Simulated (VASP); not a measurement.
# SnBr3: convergence with the smearing and plane-wave cutoff, part 5 of 5

Aim: find what the smearing and plane-wave cutoff change for SnBr3, and what they cost. The series runs use r2SCAN, on a cell relaxed with PBE. The cell is invented: it takes the structure of a Materials Project entry for BaBr3 (space group 194 there), with some of its atoms replaced by other elements, volume scaled by an estimate. It may not be a known or stable phase.

VASP 6.6.1, plane waves and PAW; the level of theory is named at each step.

Still holding for the runs below: The k-mesh is coarse for a metal.

So far. Step 18 (Plane-wave cutoff: ENCUT = 220): Against the run before the energy moves by -122.92 meV an atom and the pressure by +15.77 GPa, after 14 cycles in 62 s.

## 19. Plane-wave cutoff: ENCUT = 240

Level of this step: r2SCAN; plane waves and PAW (Sn_d, Br); invented cell (VASP).

Contents of INCAR:

```
SYSTEM = SnBr3
PREC = Accurate
ENCUT = 240
EDIFF = 1E-06
NELM = 100
ISMEAR = -1
SIGMA = 0.05
LREAL = .FALSE.
ALGO = Normal
METAGGA = R2SCAN
LASPH = .TRUE.
NBANDS = 43
LORBIT = 11
LWAVE = .FALSE.
LCHARG = .FALSE.
KPAR = 4
ISIF = 2
```

Contents of POSCAR:

```
SnBr3
1.0
    6.5935221951     -0.0000000151      0.0000000000
   -3.2967606235      5.7101574583      0.0000000000
    0.0000000000      0.0000000000      5.9317189009
Sn Br
2 6
Direct
    0.6666666700      0.3333333300      0.2500000000
    0.3333333300      0.6666666700      0.7500000000
    0.3413663704      0.1706831802      0.7500000000
    0.8293168198      0.1706831802      0.7500000000
    0.8293168198      0.6586336296      0.7500000000
    0.6586336296      0.8293168198      0.2500000000
    0.1706831802      0.8293168198      0.2500000000
    0.1706831802      0.3413663704      0.2500000000
```

Contents of KPOINTS:

```
Automatic mesh
0
Gamma
4 4 4
0 0 0
```

Potentials, in the order of the species: Sn_d and Br (PBE family, release 64).

Launch:

```console
> mpirun -np 4 vasp_std
```

The program printed:

```text
[... set-up lines as in an earlier step ...]
 entering main loop
       N       E                     dE             d eps       ncg     rms          rms(c)
DAV:   1     0.383154727832E+03    0.38315E+03   -0.21594E+04  1088   0.104E+03
DAV:   2    -0.803438682982E+02   -0.46350E+03   -0.44914E+03  1204   0.292E+02
DAV:   3    -0.142793629879E+03   -0.62450E+02   -0.60944E+02  1212   0.122E+02
DAV:   4    -0.145444765842E+03   -0.26511E+01   -0.25689E+01  1099   0.274E+01
[...]
DAV:  13    -0.130590857467E+03    0.61292E-05   -0.17560E-05  1086   0.225E-02    0.391E-03
DAV:  14    -0.130590856112E+03    0.13551E-05   -0.14130E-06   821   0.522E-03    0.257E-03
DAV:  15    -0.130590855759E+03    0.35238E-06   -0.17693E-07   570   0.275E-03
   1 F= -.13059086E+03 E0= -.13056476E+03  d E =-.521927E-01
```

Elapsed: 80 s, on 4 MPI ranks of AMD EPYC 7R43, shared host; peak memory 0.69 GiB.

From OUTCAR (step 19):

```text
  Total       -1.1713298     -1.1713297     -1.5558731     -0.0000001     -0.0000000      0.0000000
  in kB       -8.4031797     -8.4031789    -11.1619132     -0.0000007     -0.0000000      0.0000000
  external PRESSURE =      -9.3227573 kB  Pullay stress =       0.0000000 kB

 POSITION                                       TOTAL-FORCE (eV/Angst)
 -----------------------------------------------------------------------------------
      3.29676      1.90339      1.48293        -0.000000     -0.000000      0.000000
      0.00000      3.80677      4.44879        -0.000000     -0.000000      0.000000
      1.68811      0.97463      4.44879        -0.009634     -0.005562     -0.000000
      4.90542      0.97463      4.44879         0.009634     -0.005562     -0.000000
      3.29676      3.76090      4.44879         0.000000      0.011124     -0.000000
      1.60866      4.73553      1.48293         0.009634      0.005562      0.000000
     -1.60866      4.73553      1.48293        -0.009634      0.005562     -0.000000
      0.00000      1.94926      1.48293        -0.000000     -0.011124     -0.000000
 -----------------------------------------------------------------------------------
    total drift:                               -0.000031      0.000018     -0.000000

  FREE ENERGIE OF THE ION-ELECTRON SYSTEM (eV)
  ---------------------------------------------------
  free  energy   TOTEN  =      -130.5908557595 eV

  energy  without entropy=     -130.5386630214  energy(sigma->0) =     -130.56475939

[... 1 part as in an earlier step ...]

[... 2 further parts left out ...]
[key lines of the parts left out:]
E-fermi :   2.6212
```

Against the run before the energy moves by -6.27 meV an atom and the pressure by +1.62 GPa, after 15 cycles in 80 s.

## 20. Plane-wave cutoff: ENCUT = 280

Edit INCAR of step 19 so:

```diff
@@ -2,3 +2,3 @@
 PREC = Accurate
-ENCUT = 240
+ENCUT = 280
 EDIFF = 1E-06
```

POSCAR is that of step 19.

KPOINTS is that of step 19.

Launch:

```console
> mpirun -np 4 vasp_std
```

The program printed:

```text
[... set-up lines as in an earlier step ...]
 entering main loop
       N       E                     dE             d eps       ncg     rms          rms(c)
DAV:   1     0.438210058192E+03    0.43821E+03   -0.23014E+04  1048   0.119E+03
DAV:   2    -0.669038415221E+02   -0.50511E+03   -0.49258E+03  1208   0.320E+02
DAV:   3    -0.141798505523E+03   -0.74895E+02   -0.73374E+02  1246   0.137E+02
DAV:   4    -0.145427020213E+03   -0.36285E+01   -0.35420E+01  1119   0.335E+01
[...]
DAV:  13    -0.130588716317E+03    0.52811E-05   -0.14714E-05  1086   0.212E-02    0.470E-03
DAV:  14    -0.130588714752E+03    0.15647E-05   -0.12971E-06   721   0.578E-03    0.273E-03
DAV:  15    -0.130588714452E+03    0.30066E-06   -0.24901E-07   570   0.306E-03
   1 F= -.13058871E+03 E0= -.13056261E+03  d E =-.522038E-01
```

The job ended after 86 s (4 MPI ranks; peak memory 0.76 GiB; 5.6 min of CPU time).

Parts of OUTCAR (step 20):

```text
  Total       -0.5316504     -0.5316504     -0.8477106     -0.0000000     -0.0000000      0.0000000
  in kB       -3.8140873     -3.8140869     -6.0815190     -0.0000003     -0.0000000      0.0000000
  external PRESSURE =      -4.5698977 kB  Pullay stress =       0.0000000 kB

 POSITION                                       TOTAL-FORCE (eV/Angst)
 -----------------------------------------------------------------------------------
      3.29676      1.90339      1.48293        -0.000000     -0.000000      0.000000
      0.00000      3.80677      4.44879         0.000000      0.000000      0.000000
      1.68811      0.97463      4.44879        -0.007162     -0.004135     -0.000000
      4.90542      0.97463      4.44879         0.007162     -0.004135      0.000000
      3.29676      3.76090      4.44879         0.000000      0.008270     -0.000000
      1.60866      4.73553      1.48293         0.007162      0.004135     -0.000000
     -1.60866      4.73553      1.48293        -0.007162      0.004135      0.000000
      0.00000      1.94926      1.48293        -0.000000     -0.008270      0.000000
 -----------------------------------------------------------------------------------
    total drift:                               -0.000031      0.000018     -0.000000

  FREE ENERGIE OF THE ION-ELECTRON SYSTEM (eV)
  ---------------------------------------------------
  free  energy   TOTEN  =      -130.5887144516 eV

  energy  without entropy=     -130.5365106030  energy(sigma->0) =     -130.56261253

[... 1 part as in an earlier step ...]

[... 2 further parts left out ...]
[key lines of the parts left out:]
E-fermi :   2.6204
```

Against the run before the energy moves by +0.27 meV an atom and the pressure by +0.48 GPa, after 15 cycles in 86 s.

## 21. Plane-wave cutoff: ENCUT = 310

Edit INCAR of step 20 so:

```diff
@@ -2,3 +2,3 @@
 PREC = Accurate
-ENCUT = 280
+ENCUT = 310
 EDIFF = 1E-06
```

POSCAR is that of step 20.

KPOINTS is that of step 20.

Launch:

```console
> mpirun -np 4 vasp_std
```

The program printed:

```text
[... set-up lines as in an earlier step ...]
 entering main loop
       N       E                     dE             d eps       ncg     rms          rms(c)
DAV:   1     0.490704386438E+03    0.49070E+03   -0.24041E+04  1048   0.130E+03
DAV:   2    -0.527726614613E+02   -0.54348E+03   -0.52837E+03  1195   0.355E+02
DAV:   3    -0.140608828396E+03   -0.87836E+02   -0.85856E+02  1225   0.149E+02
DAV:   4    -0.145394830864E+03   -0.47860E+01   -0.46703E+01  1119   0.388E+01
[...]
DAV:  12    -0.130589789554E+03   -0.10091E-04   -0.11232E-04  1423   0.534E-02    0.150E-02
DAV:  13    -0.130589785128E+03    0.44254E-05   -0.12061E-05  1097   0.198E-02    0.546E-03
DAV:  14    -0.130589784211E+03    0.91742E-06   -0.15395E-06   764   0.678E-03
   1 F= -.13058978E+03 E0= -.13056368E+03  d E =-.521994E-01
```

Wall time 1.8 min (4 MPI ranks); peak memory 0.87 GiB.

From OUTCAR (step 21):

```text
  Total       -0.6723520     -0.6723519     -0.9881290     -0.0000001      0.0000000     -0.0000000
  in kB       -4.8234876     -4.8234872     -7.0888882     -0.0000004      0.0000000     -0.0000000
  external PRESSURE =      -5.5786210 kB  Pullay stress =       0.0000000 kB

 POSITION                                       TOTAL-FORCE (eV/Angst)
 -----------------------------------------------------------------------------------
      3.29676      1.90339      1.48293         0.000000     -0.000000      0.000000
      0.00000      3.80677      4.44879         0.000000     -0.000000      0.000000
      1.68811      0.97463      4.44879        -0.006504     -0.003755     -0.000000
      4.90542      0.97463      4.44879         0.006504     -0.003755      0.000000
      3.29676      3.76090      4.44879         0.000000      0.007510      0.000000
      1.60866      4.73553      1.48293         0.006504      0.003755      0.000000
     -1.60866      4.73553      1.48293        -0.006504      0.003755      0.000000
      0.00000      1.94926      1.48293        -0.000000     -0.007510      0.000000
 -----------------------------------------------------------------------------------
    total drift:                               -0.000031      0.000018     -0.000000

  FREE ENERGIE OF THE ION-ELECTRON SYSTEM (eV)
  ---------------------------------------------------
  free  energy   TOTEN  =      -130.5897842110 eV

  energy  without entropy=     -130.5375848003  energy(sigma->0) =     -130.56368451

[... 1 part as in an earlier step ...]

[... 2 further parts left out ...]
[key lines of the parts left out:]
E-fermi :   2.6203
```

Against the run before the energy moves by -0.13 meV an atom and the pressure by -0.10 GPa, after 14 cycles in 1.8 min.

## 22. Plane-wave cutoff: ENCUT = 390

Edit INCAR of step 21 so:

```diff
@@ -2,3 +2,3 @@
 PREC = Accurate
-ENCUT = 310
+ENCUT = 390
 EDIFF = 1E-06
```

POSCAR is that of step 21.

KPOINTS is that of step 21.

Launch:

```console
> mpirun -np 4 vasp_std
```

The program printed:

```text
[... set-up lines as in an earlier step ...]
 entering main loop
       N       E                     dE             d eps       ncg     rms          rms(c)
DAV:   1     0.545899506459E+03    0.54590E+03   -0.27081E+04  1059   0.149E+03
DAV:   2    -0.361436301682E+02   -0.58204E+03   -0.56685E+03  1144   0.388E+02
DAV:   3    -0.138802312888E+03   -0.10266E+03   -0.99295E+02  1222   0.162E+02
DAV:   4    -0.145354869870E+03   -0.65526E+01   -0.63362E+01  1122   0.439E+01
[...]
DAV:  14    -0.130601637426E+03    0.14685E-05   -0.20388E-06   858   0.796E-03    0.295E-03
DAV:  15    -0.130601635807E+03    0.16194E-05   -0.42913E-07   567   0.458E-03    0.131E-03
DAV:  16    -0.130601635947E+03   -0.13976E-06   -0.63672E-08   552   0.228E-03
   1 F= -.13060164E+03 E0= -.13057554E+03  d E =-.522009E-01
```

Elapsed: 1.9 min, on 4 MPI ranks; peak memory 1.1 GiB; 7.3 min of CPU time.

Parts of OUTCAR (step 22):

```text
  Total       -0.5749830     -0.5749829     -0.8913194     -0.0000000      0.0000000      0.0000000
  in kB       -4.1249571     -4.1249568     -6.3943709     -0.0000003      0.0000000      0.0000000
  external PRESSURE =      -4.8814283 kB  Pullay stress =       0.0000000 kB

 POSITION                                       TOTAL-FORCE (eV/Angst)
 -----------------------------------------------------------------------------------
      3.29676      1.90339      1.48293         0.000000     -0.000000      0.000000
      0.00000      3.80677      4.44879         0.000000     -0.000000      0.000000
      1.68811      0.97463      4.44879        -0.004039     -0.002332     -0.000000
      4.90542      0.97463      4.44879         0.004039     -0.002332     -0.000000
      3.29676      3.76090      4.44879         0.000000      0.004664      0.000000
      1.60866      4.73553      1.48293         0.004039      0.002332      0.000000
     -1.60866      4.73553      1.48293        -0.004039      0.002332      0.000000
      0.00000      1.94926      1.48293        -0.000000     -0.004664      0.000000
 -----------------------------------------------------------------------------------
    total drift:                               -0.000031      0.000018     -0.000000

  FREE ENERGIE OF THE ION-ELECTRON SYSTEM (eV)
  ---------------------------------------------------
  free  energy   TOTEN  =      -130.6016359468 eV

  energy  without entropy=     -130.5494350591  energy(sigma->0) =     -130.57553550

[... 1 part as in an earlier step ...]

[... 2 further parts left out ...]
[key lines of the parts left out:]
E-fermi :   2.6203
```

Against the run before the energy moves by -1.48 meV an atom and the pressure by +0.07 GPa, after 16 cycles in 1.9 min.

## 23. Plane-wave cutoff: ENCUT = 480

Edit INCAR of step 22 so:

```diff
@@ -2,3 +2,3 @@
 PREC = Accurate
-ENCUT = 390
+ENCUT = 480
 EDIFF = 1E-06
```

POSCAR is that of step 22.

KPOINTS is that of step 22.

Launch:

```console
> mpirun -np 4 vasp_std
```

The program printed:

```text
[... set-up lines as in an earlier step ...]
 entering main loop
       N       E                     dE             d eps       ncg     rms          rms(c)
DAV:   1     0.618356896835E+03    0.61836E+03   -0.29950E+04  1032   0.170E+03
DAV:   2    -0.155165194210E+02   -0.63387E+03   -0.61739E+03  1112   0.438E+02
DAV:   3    -0.137051942523E+03   -0.12154E+03   -0.11811E+03  1264   0.177E+02
DAV:   4    -0.145315284355E+03   -0.82633E+01   -0.79863E+01  1130   0.487E+01
[...]
DAV:  14    -0.130609044307E+03    0.25074E-05   -0.25646E-06   868   0.909E-03    0.289E-03
DAV:  15    -0.130609042500E+03    0.18072E-05   -0.53768E-07   576   0.533E-03    0.128E-03
DAV:  16    -0.130609042656E+03   -0.15542E-06   -0.83255E-08   567   0.275E-03
   1 F= -.13060904E+03 E0= -.13058294E+03  d E =-.522076E-01
```

The job ended after 2.6 min (4 MPI ranks; peak memory 1.3 GiB; 10 min of CPU time).

From OUTCAR (step 23):

```text
  Total       -0.4655364     -0.4655364     -0.7846341     -0.0000000      0.0000000     -0.0000000
  in kB       -3.3397821     -3.3397818     -5.6290053     -0.0000003      0.0000000     -0.0000000
  external PRESSURE =      -4.1028564 kB  Pullay stress =       0.0000000 kB

 POSITION                                       TOTAL-FORCE (eV/Angst)
 -----------------------------------------------------------------------------------
      3.29676      1.90339      1.48293        -0.000000     -0.000000      0.000000
      0.00000      3.80677      4.44879         0.000000      0.000000      0.000000
      1.68811      0.97463      4.44879        -0.004683     -0.002704     -0.000000
      4.90542      0.97463      4.44879         0.004683     -0.002704      0.000000
      3.29676      3.76090      4.44879         0.000000      0.005408     -0.000000
      1.60866      4.73553      1.48293         0.004683      0.002704      0.000000
     -1.60866      4.73553      1.48293        -0.004683      0.002704     -0.000000
      0.00000      1.94926      1.48293        -0.000000     -0.005408     -0.000000
 -----------------------------------------------------------------------------------
    total drift:                               -0.000031      0.000018     -0.000000

  FREE ENERGIE OF THE ION-ELECTRON SYSTEM (eV)
  ---------------------------------------------------
  free  energy   TOTEN  =      -130.6090426557 eV

  energy  without entropy=     -130.5568350637  energy(sigma->0) =     -130.58293886

[... 1 part as in an earlier step ...]

[... 2 further parts left out ...]
[key lines of the parts left out:]
E-fermi :   2.6198
```

Against the run before the energy moves by -0.93 meV an atom and the pressure by +0.08 GPa, after 16 cycles in 2.6 min.

## 24. The plane-wave cutoff series as a table

This step: convergence of r2SCAN results with the cutoff; plane waves and PAW; invented cell (VASP 6.6.1).

Derived from the runs above.

Differences are taken from the run with ENCUT = 480. Results of the series, by row:

```tsv
setting	status	energy less the reference (meV/atom)	pressure (GPa)	largest force difference (meV/Å)	SCF cycles	wall time (s)
ENCUT = 140	converged	1880	-109.6	43.83	14	38
ENCUT = 180	converged	131.5	-18.32	2.34	14	48
ENCUT = 220	converged	8.543	-2.553	3.381	14	62
ENCUT = 240	converged	2.272	-0.9323	5.716	15	80
ENCUT = 280	converged	2.541	-0.457	2.862	15	86
ENCUT = 310	converged	2.407	-0.5579	2.102	14	106
ENCUT = 390	converged	0.9254	-0.4881	0.744	16	111
ENCUT = 480	converged	0	-0.4103	0	16	157
```

## 25. What came out

```yaml
spread_of_the_pressure_over_the_smearing: 0.404 GPa
spread_of_the_energy_over_the_smearing: 5.93 meV/atom
plane_wave_cutoff_from_which_the_energy_stays_within_10_mev_atom_of_the_reference: ENCUT = 220
plane_wave_cutoff_from_which_the_energy_stays_within_1_mev_atom_of_the_reference: ENCUT = 390
plane_wave_cutoff_from_which_the_pressure_stays_within_0p2_gpa_of_the_reference: ENCUT = 280
spread_of_the_pressure_over_the_plane_wave_cutoff: 109 GPa
spread_of_the_energy_over_the_plane_wave_cutoff: 1880 meV/atom
```

In words: The usual rule keeps the entropy term T·S under 1 meV an atom, which holds up to a width of 0.05 eV for Gaussian and 0.2 eV for second-order Methfessel-Paxton. That rule is made for Methfessel-Paxton; with the other schemes the zero-width estimate is the energy to use. Farthest in energy from the narrowest smearing lies ISMEAR = 0, SIGMA = 0.5 (-4.8 meV an atom, +0.40 GPa, 21.5 meV/Å in forces). On a fixed mesh a narrow width is not the exact answer for a metal: it samples the Fermi surface more noisily. From ENCUT = 390 on, the energy stays within 1 meV an atom of the reference, at 71 % of its time. The pressure holds within 0.2 GPa from ENCUT = 280 on. These cutoffs are 0.6 to 2 times the default of the data sets, about 240 eV; at the default the run is off by +2.3 meV an atom, -0.52 GPa, 5.7 meV/Å in forces, and at 1.3 times by +2.4 meV an atom, -0.15 GPa, 2.1 meV/Å in forces. Energy differences between like cells converge faster than these totals. Differences are taken from the run with ENCUT = 480, which is itself not the exact limit. The runs at ENCUT = 140; ENCUT = 180; ENCUT = 220 are over 30 meV an atom or 2 GPa off and describe the material poorly.

[Lines on the potential files, build, host, timing and source positions are cut from VASP's logs without a mark.]

[Logs are printed without paths, hosts, clocks, repeated set-up lines and the standing remarks that a program may print on its own settings, such as how far it seeks lower states.]

[Hosts, paths, dates, database ids (printed as entryN), source tags and the programs' standing remarks are cut or masked in the printed files.]

[A measured line is paired with the nearest computed mode of its activity, which favours agreement.]

[In band tables of VASP the shares of atoms and orbitals are scaled to a sum of 1 inside the atoms' spheres.]
